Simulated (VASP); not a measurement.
# TiRh (Pm-3m) in VASP: single point with PBEsol

Aim: the single point of TiRh with PBEsol.

Everything below comes from runs of VASP 6.6.1. Logs are shortened: lines on timing, memory, paths and dates and some standing lists are left out, and cuts for length are marked.

### 1 The cell of the first run

It takes space group Pm-3m (No. 221, cubic). Conventional cell: a = 3.115 Å, b = 3.115 Å, c = 3.115 Å, α = 90.00°, β = 90.00°, γ = 90.00°. Within 3.6 Å of Ti (site symmetry m-3m) lie 8 Rh at 2.70 Å and 6 Ti at 3.12 Å. Rh (site symmetry m-3m) has 8 Ti at 2.70 Å and 6 Rh at 3.12 Å within 3.6 Å.

### 2 Single point, PBEsol

Input file INCAR:

```
  ALGO = Normal
  EDIFF = 1E-6
  ENCUT = 500
  GGA = PS
  GGA_COMPAT = F
  ISIF = 2
  ISMEAR = -1
  LASPH = T
  LCHARG = F
  LREAL = F
  LWAVE = F
  NBANDS = 20
  NELM = 120
  PREC = Accurate
  SIGMA = 0.0544
```

Input file KPOINTS:

```
k-points
0
Gamma
  10 10 10
```

Input file POSCAR:

```
TiRh
1.0
    3.1152020000      0.0000000000      0.0000000000
    0.0000000000      3.1152020000      0.0000000000
    0.0000000000      0.0000000000      3.1152020000
Ti Rh
1 1
Direct
    0.5000000000      0.5000000000      0.5000000000
    0.0000000000      0.0000000000      0.0000000000
```

Potentials or basis: VASP PAW PBE potentials, release 64 (Ti_sv, Rh_pv).

Command:

```bash
$ cat potpaw_PBE.64/Ti_sv/POTCAR potpaw_PBE.64/Rh_pv/POTCAR > POTCAR
$ mpirun -np 1 vasp_std > vasp.out
```

OUTCAR:

```text
EDIFF = 1E-6
   ENCUT = 500
   GGA = PS
   ISIF = 2
   ISMEAR = -1
   LASPH = T
   LREAL = F
   NELM = 120
   PREC = Accurate

 ion  position               nearest neighbor table
   1  0.500  0.500  0.500-   2 2.70   2 2.70   2 2.70   2 2.70   2 2.70   2 2.70   2 2.70   2 2.70

   2  0.000  0.000  0.000-   1 2.70   1 2.70   1 2.70   1 2.70   1 2.70   1 2.70   1 2.70   1 2.70

  LATTYP: Found a simple cubic cell.
 ALAT       =     3.1152020000

  Lattice vectors:

 A1 = (   3.1152020000,   0.0000000000,   0.0000000000)
 A2 = (   0.0000000000,   3.1152020000,   0.0000000000)
 A3 = (   0.0000000000,   0.0000000000,   3.1152020000)

Analysis of symmetry for initial positions (statically):
=====================================================================
 Subroutine PRICEL returns:
 Original cell was already a primitive cell.

 Routine SETGRP: Setting up the symmetry group for a
 simple cubic supercell.

 Subroutine GETGRP returns: Found 48 space group operations
 (whereof 48 operations were pure point group operations)
 out of a pool of 48 trial point group operations.

The static configuration has the point symmetry O_h .

Analysis of symmetry for dynamics (positions and initial velocities):
=====================================================================
 Subroutine PRICEL returns:
 Original cell was already a primitive cell.

 Routine SETGRP: Setting up the symmetry group for a
 simple cubic supercell.

 Subroutine GETGRP returns: Found 48 space group operations
 (whereof 48 operations were pure point group operations)
 out of a pool of 48 trial point group operations.

The dynamic configuration has the point symmetry O_h .

 Subroutine INISYM returns: Found 48 space group operations
 (whereof 48 operations are pure point group operations),
 and found     1 'primitive' translations

----------------------------------------------------------------------------------------

                                     Primitive cell

  volume of cell :      30.2314

  direct lattice vectors                    reciprocal lattice vectors
     3.115202000  0.000000000  0.000000000     0.321006471  0.000000000  0.000000000
     0.000000000  3.115202000  0.000000000     0.000000000  0.321006471  0.000000000
     0.000000000  0.000000000  3.115202000     0.000000000  0.000000000  0.321006471

  length of vectors
     3.115202000  3.115202000  3.115202000     0.321006471  0.321006471  0.321006471

  position of ions in fractional coordinates (direct lattice)
     0.500000000  0.500000000  0.500000000
     0.000000000  0.000000000  0.000000000

  ion indices of the primitive-cell ions
   primitive index   ion index
                 1           1
                 2           2

----------------------------------------------------------------------------------------

 KPOINTS: k-points

Automatic generation of k-mesh.
 Grid dimensions read from file:
 generate k-points for:   10   10   10

 Generating k-lattice:

  Cartesian coordinates                     Fractional coordinates (reciprocal lattice)
     0.032100647  0.000000000  0.000000000     0.100000000  0.000000000  0.000000000
     0.000000000  0.032100647  0.000000000     0.000000000  0.100000000  0.000000000
     0.000000000  0.000000000  0.032100647     0.000000000  0.000000000  0.100000000

  Length of vectors
     0.032100647  0.032100647  0.032100647

  Shift w.r.t. Gamma in fractional coordinates (k-lattice)
     0.000000000  0.000000000  0.000000000

 Subroutine IBZKPT returns following result:
 ===========================================

 Found     56 irreducible k-points:

 Following reciprocal coordinates:
            Coordinates               Weight
  0.000000  0.000000  0.000000      1.000000
  0.100000  0.000000  0.000000      6.000000
  0.200000  0.000000  0.000000      6.000000
  0.300000  0.000000  0.000000      6.000000
  0.400000  0.000000  0.000000      6.000000
  0.500000  0.000000  0.000000      3.000000
[... 16 lines left out ...]
  0.200000  0.100000  0.100000     24.000000
  0.300000  0.100000  0.100000     24.000000
 [... further k-points ...]
   k-points           NKPTS =     56   k-points in BZ     NKDIM =     56   number of bands    NBANDS=     20
   number of dos      NEDOS =    301   number of ions     NIONS =      2
   total plane-waves  NPLWV =  13824
   dimension x,y,z NGX =    24 NGY =   24 NGZ =   24
   dimension x,y,z NGXF=    48 NGYF=   48 NGZF=   48
   ions per type =               1   1
   NGX,Y,Z   is equivalent  to a cutoff of  12.81, 12.81, 12.81 a.u.
   NGXF,Y,Z  is equivalent  to a cutoff of  25.62, 25.62, 25.62 a.u.
 SYSTEM =  unknown system
   PREC   = accura    normal or accurate (medium, high low for compatibility)
   ISTART =      0    job   : 0-new  1-cont  2-samecut
   ICHARG =      2    charge: 1-file 2-atom 10-const
   ISPIN  =      1    spin polarized calculation?
   LNONCOLLINEAR =      F non collinear calculations
   LSORBIT =      F    spin-orbit coupling
   LASPH  =      T    aspherical Exc in radial PAW
   ENCUT  =  500.0 eV  36.75 Ry    6.06 a.u.   5.68  5.68  5.68*2*pi/ulx,y,z
   NELM   =    120;   NELMIN=  2; NELMDL= -5     # of ELM steps
   EDIFF  = 0.1E-05   stopping-criterion for ELM
   LREAL  =      F    real-space projection
   EDIFFG = 0.1E-04   stopping-criterion for IOM
   NSW    =      0    number of steps for IOM
   IBRION =     -1    ionic relax: 0-MD 1-quasi-New 2-CG
   NFREE  =      0    steps in history (QN), initial steepest desc. (CG)
   ISIF   =      2    stress and relaxation
   ISYM   =      2    0-nonsym 1-usesym 2-fastsym
   POTIM  = 0.5000    time-step for ionic-motion
   TEBEG  =    0.0;   TEEND  =   0.0 temperature during run
   PSTRESS=    0.0 pullay stress
   NELECT =      27.0000    total number of electrons
   NUPDOWN=      -1.0000    fix difference up-down
   EMIN   =  10.00;   EMAX   =-10.00  energy-range for DOS
   EFERMI =   0.00;   METHOD = LEGACY
   ISMEAR =    -1;   SIGMA  =   0.05  broadening in eV -4-tet -1-fermi 0-gaus
   EFERMI_NEDOS =   21; number of points for ismear=-14 and -15
   IALGO  =     38    algorithm
   IMIX   =      4    mixing-type and parameters
     AMIX     =   0.40;   BMIX     =  1.00
     AMIX_MAG =   1.60;   BMIX_MAG =  1.00
  volume/ion in A,a.u.               =      15.12       102.01
  Fermi-wavevector in a.u.,A,eV,Ry     =   1.576558  2.979262 33.817746  2.485534
  Thomas-Fermi vector in A             =   2.677373
   LORBIT       =      0    0 simple, 1 ext, 2 COOP (PROOUT), +10 PAW based schemes
   GGA     = PS    functional components
   LHFCALC =     F    Hartree Fock is set to
   AEXX    =    0.0000 exact exchange contribution
   IVDW    =     0    specifies the selected vdW correction
   LEPSILON=     F    determine dielectric tensor
   LRPA    =     F    only Hartree local field effects (RPA)
 non-spin polarized calculation
  energy-cutoff  :      500.00
  volume of cell :       30.23
 maximum number of plane-waves:       804
 NGX is ok and might be reduce to    24
   NGX = 11   NGY = 11   NGZ = 11

 number of electron      27.0000005 magnetization

 Free energy of the ion-electron system (eV)
  ---------------------------------------------------
  ext. energy  EPLUGINS =         0.00000000
  ---------------------------------------------------
  free energy    TOTEN  =       -17.90308116 eV

  energy without entropy =      -17.87674936  energy(sigma->0) =      -17.88991526

 E-fermi :  10.5411     XC(G=0): -12.9677

 val. band max:       10.5189520660   @ k =   0.5000   0.4000   0.3000
 cond. band min:      10.5575746772   @ k =   0.5000   0.2000   0.1000
 fundamental gap:      0.0386226112
 Fermi energy:        10.5410576557

 k-point     1 :       0.0000    0.0000    0.0000
  band No.  band energies     occupation
      1     -46.8584      2.00000
      2     -36.1801      2.00000
      3     -36.1801      2.00000
      4     -36.1801      2.00000
      5     -23.0876      2.00000
      6     -23.0876      2.00000
[... 12 lines left out ...]
     19      19.0036      0.00000
     20      19.0036      0.00000

 k-point     2 :       0.1000    0.0000    0.0000
  band No.  band energies     occupation
      1     -46.8570      2.00000
      2     -36.1874      2.00000
      3     -36.1792      2.00000
      4     -36.1792      2.00000
      5     -23.1077      2.00000
      6     -23.0871      2.00000
[... 12 lines left out ...]
     19      18.2287      0.00000
     20      19.5283      0.00000

 k-point     3 :       0.2000    0.0000    0.0000
  band No.  band energies     occupation
      1     -46.8531      2.00000
      2     -36.2066      2.00000
      3     -36.1768      2.00000
      4     -36.1768      2.00000
      5     -23.1598      2.00000
      6     -23.0859      2.00000
[... 12 lines left out ...]
     19      16.5761      0.00000
     20      20.8539      0.00000

 k-point     4 :       0.3000    0.0000    0.0000
  band No.  band energies     occupation
      1     -46.8484      2.00000
      2     -36.2302      2.00000
      3     -36.1739      2.00000
      4     -36.1739      2.00000
      5     -23.2237      2.00000
      6     -23.0843      2.00000
[... 12 lines left out ...]
     19      14.9067      0.00000
     20      22.6166      0.00000

 k-point     5 :       0.4000    0.0000    0.0000
  band No.  band energies     occupation
      1     -46.8446      2.00000
      2     -36.2492      2.00000
      3     -36.1715      2.00000
      4     -36.1715      2.00000
      5     -23.2750      2.00000
      6     -23.0830      2.00000
[... 12 lines left out ...]
     19      13.8320      0.00000
     20      24.5667      0.00000

 k-point     6 :       0.5000    0.0000    0.0000
  band No.  band energies     occupation
      1     -46.8431      2.00000
      2     -36.2565      2.00000
      3     -36.1706      2.00000
      4     -36.1706      2.00000
      5     -23.2945      2.00000
      6     -23.0825      2.00000
[... 12 lines left out ...]
     19      13.5436      0.00000
     20      26.0635      0.00000

 k-point     7 :       0.1000    0.1000    0.0000
  band No.  band energies     occupation
      1     -46.8554      2.00000
      2     -36.1877      2.00000
      3     -36.1856      2.00000
      4     -36.1783      2.00000
      5     -23.1101      2.00000
      6     -23.1035      2.00000
[... 12 lines left out ...]
     19      18.4995      0.00000
     20      18.9323      0.00000
[... 277 lines left out ...]
 k-point    20 :       0.5000    0.4000    0.0000
  band No.  band energies     occupation
      1     -46.8245      2.00000
      2     -36.2596      2.00000
      3     -36.2515      2.00000
      4     -36.1638      2.00000
      5     -23.2538      2.00000
      6     -23.2338      2.00000
[... 12 lines left out ...]
     19      13.1302      0.00000
     20      19.0511      0.00000

 k-point    21 :       0.5000    0.5000    0.0000
  band No.  band energies     occupation
      1     -46.8225      2.00000
      2     -36.2599      2.00000
      3     -36.2599      2.00000
      4     -36.1631      2.00000
      5     -23.2495      2.00000
      6     -23.2495      2.00000
[... 12 lines left out ...]
     19      13.1955      0.00000
     20      18.6460      0.00000

 k-point    22 :       0.1000    0.1000    0.1000
  band No.  band energies     occupation
      1     -46.8539      2.00000
      2     -36.1868      2.00000
      3     -36.1868      2.00000
      4     -36.1840      2.00000
      5     -23.1115      2.00000
      6     -23.1030      2.00000
[... 12 lines left out ...]
     19      18.9951      0.00000
     20      18.9951      0.00000

 k-point    23 :       0.2000    0.1000    0.1000
  band No.  band energies     occupation
      1     -46.8498      2.00000
      2     -36.2058      2.00000
      3     -36.1843      2.00000
      4     -36.1831      2.00000
      5     -23.1570      2.00000
      6     -23.1041      2.00000
[... 12 lines left out ...]
     19      17.3136      0.00000
     20      20.2164      0.00000

 k-point    24 :       0.3000    0.1000    0.1000
  band No.  band energies     occupation
      1     -46.8448      2.00000
      2     -36.2300      2.00000
      3     -36.1813      2.00000
      4     -36.1811      2.00000
      5     -23.2183      2.00000
      6     -23.1004      2.00000
[... 12 lines left out ...]
     19      15.4955      0.00000
     20      21.5038      0.00000

 [... further k-points ...]

------------------------ aborting loop because EDIFF is reached ----------------------------------------

  FORCE on cell =-STRESS in cart. coord.  units (eV):
  Direction    XX          YY          ZZ          XY          YZ          ZX
  --------------------------------------------------------------------------------------
  -------------------------------------------------------------------------------------
  Total       -1.5427315     -1.5427315     -1.5427315     -0.0000000     -0.0000000     -0.0000000
  in kB      -81.7602640    -81.7602640    -81.7602640     -0.0000000     -0.0000000     -0.0000000
  external PRESSURE =     -81.7602640 kB  Pullay stress =       0.0000000 kB

 VOLUME and BASIS-vectors are now :
 -----------------------------------------------------------------------------
  energy-cutoff  :      500.00
  volume of cell :       30.23
      direct lattice vectors                 reciprocal lattice vectors
     3.115202000  0.000000000  0.000000000     0.321006471  0.000000000  0.000000000
     0.000000000  3.115202000  0.000000000     0.000000000  0.321006471  0.000000000
     0.000000000  0.000000000  3.115202000     0.000000000  0.000000000  0.321006471

 POSITION                                       TOTAL-FORCE (eV/Angst)
 -----------------------------------------------------------------------------------
      1.55760      1.55760      1.55760         0.000000      0.000000      0.000000
      0.00000      0.00000      0.00000         0.000000      0.000000      0.000000
 -----------------------------------------------------------------------------------
    total drift:                                0.000000      0.000000     -0.000000

  FREE ENERGIE OF THE ION-ELECTRON SYSTEM (eV)
  ---------------------------------------------------
  free  energy   TOTEN  =       -17.9030811572 eV

  energy  without entropy=      -17.8767493581  energy(sigma->0) =      -17.88991526
```

It took 19 s on 1 thread of Intel Xeon 8481C, shared host; peak memory 0.16 GiB.

What came out:

- Free energy: -17.9031 eV
- Pressure: -8.2 GPa
- Band gap on the k mesh: zero (an odd number of electrons rules out a gap without spin polarisation)

Levels at points of the mesh, in eV from the Fermi level:
```
           k point  band 11  band 12  band 13  band 14  band 15  band 16
(0.00, 0.00, 0.00)    -2.34    -2.34    -2.34     0.75     0.75     2.41
(0.50, 0.00, 0.00)    -2.62    -2.62    -1.69    -1.13     0.26     0.26
(0.50, 0.50, 0.00)    -3.61    -0.84    -0.08     0.64     0.64     1.15
(0.50, 0.50, 0.50)    -1.82    -1.82    -1.82    -0.78    -0.78     2.36
```

Caveat: the cell stands under tension; the PAW data sets were made with another functional, which shifts forces and pressure a little.

The gap in the log of VASP goes by the Fermi energy; the results here count the filled bands.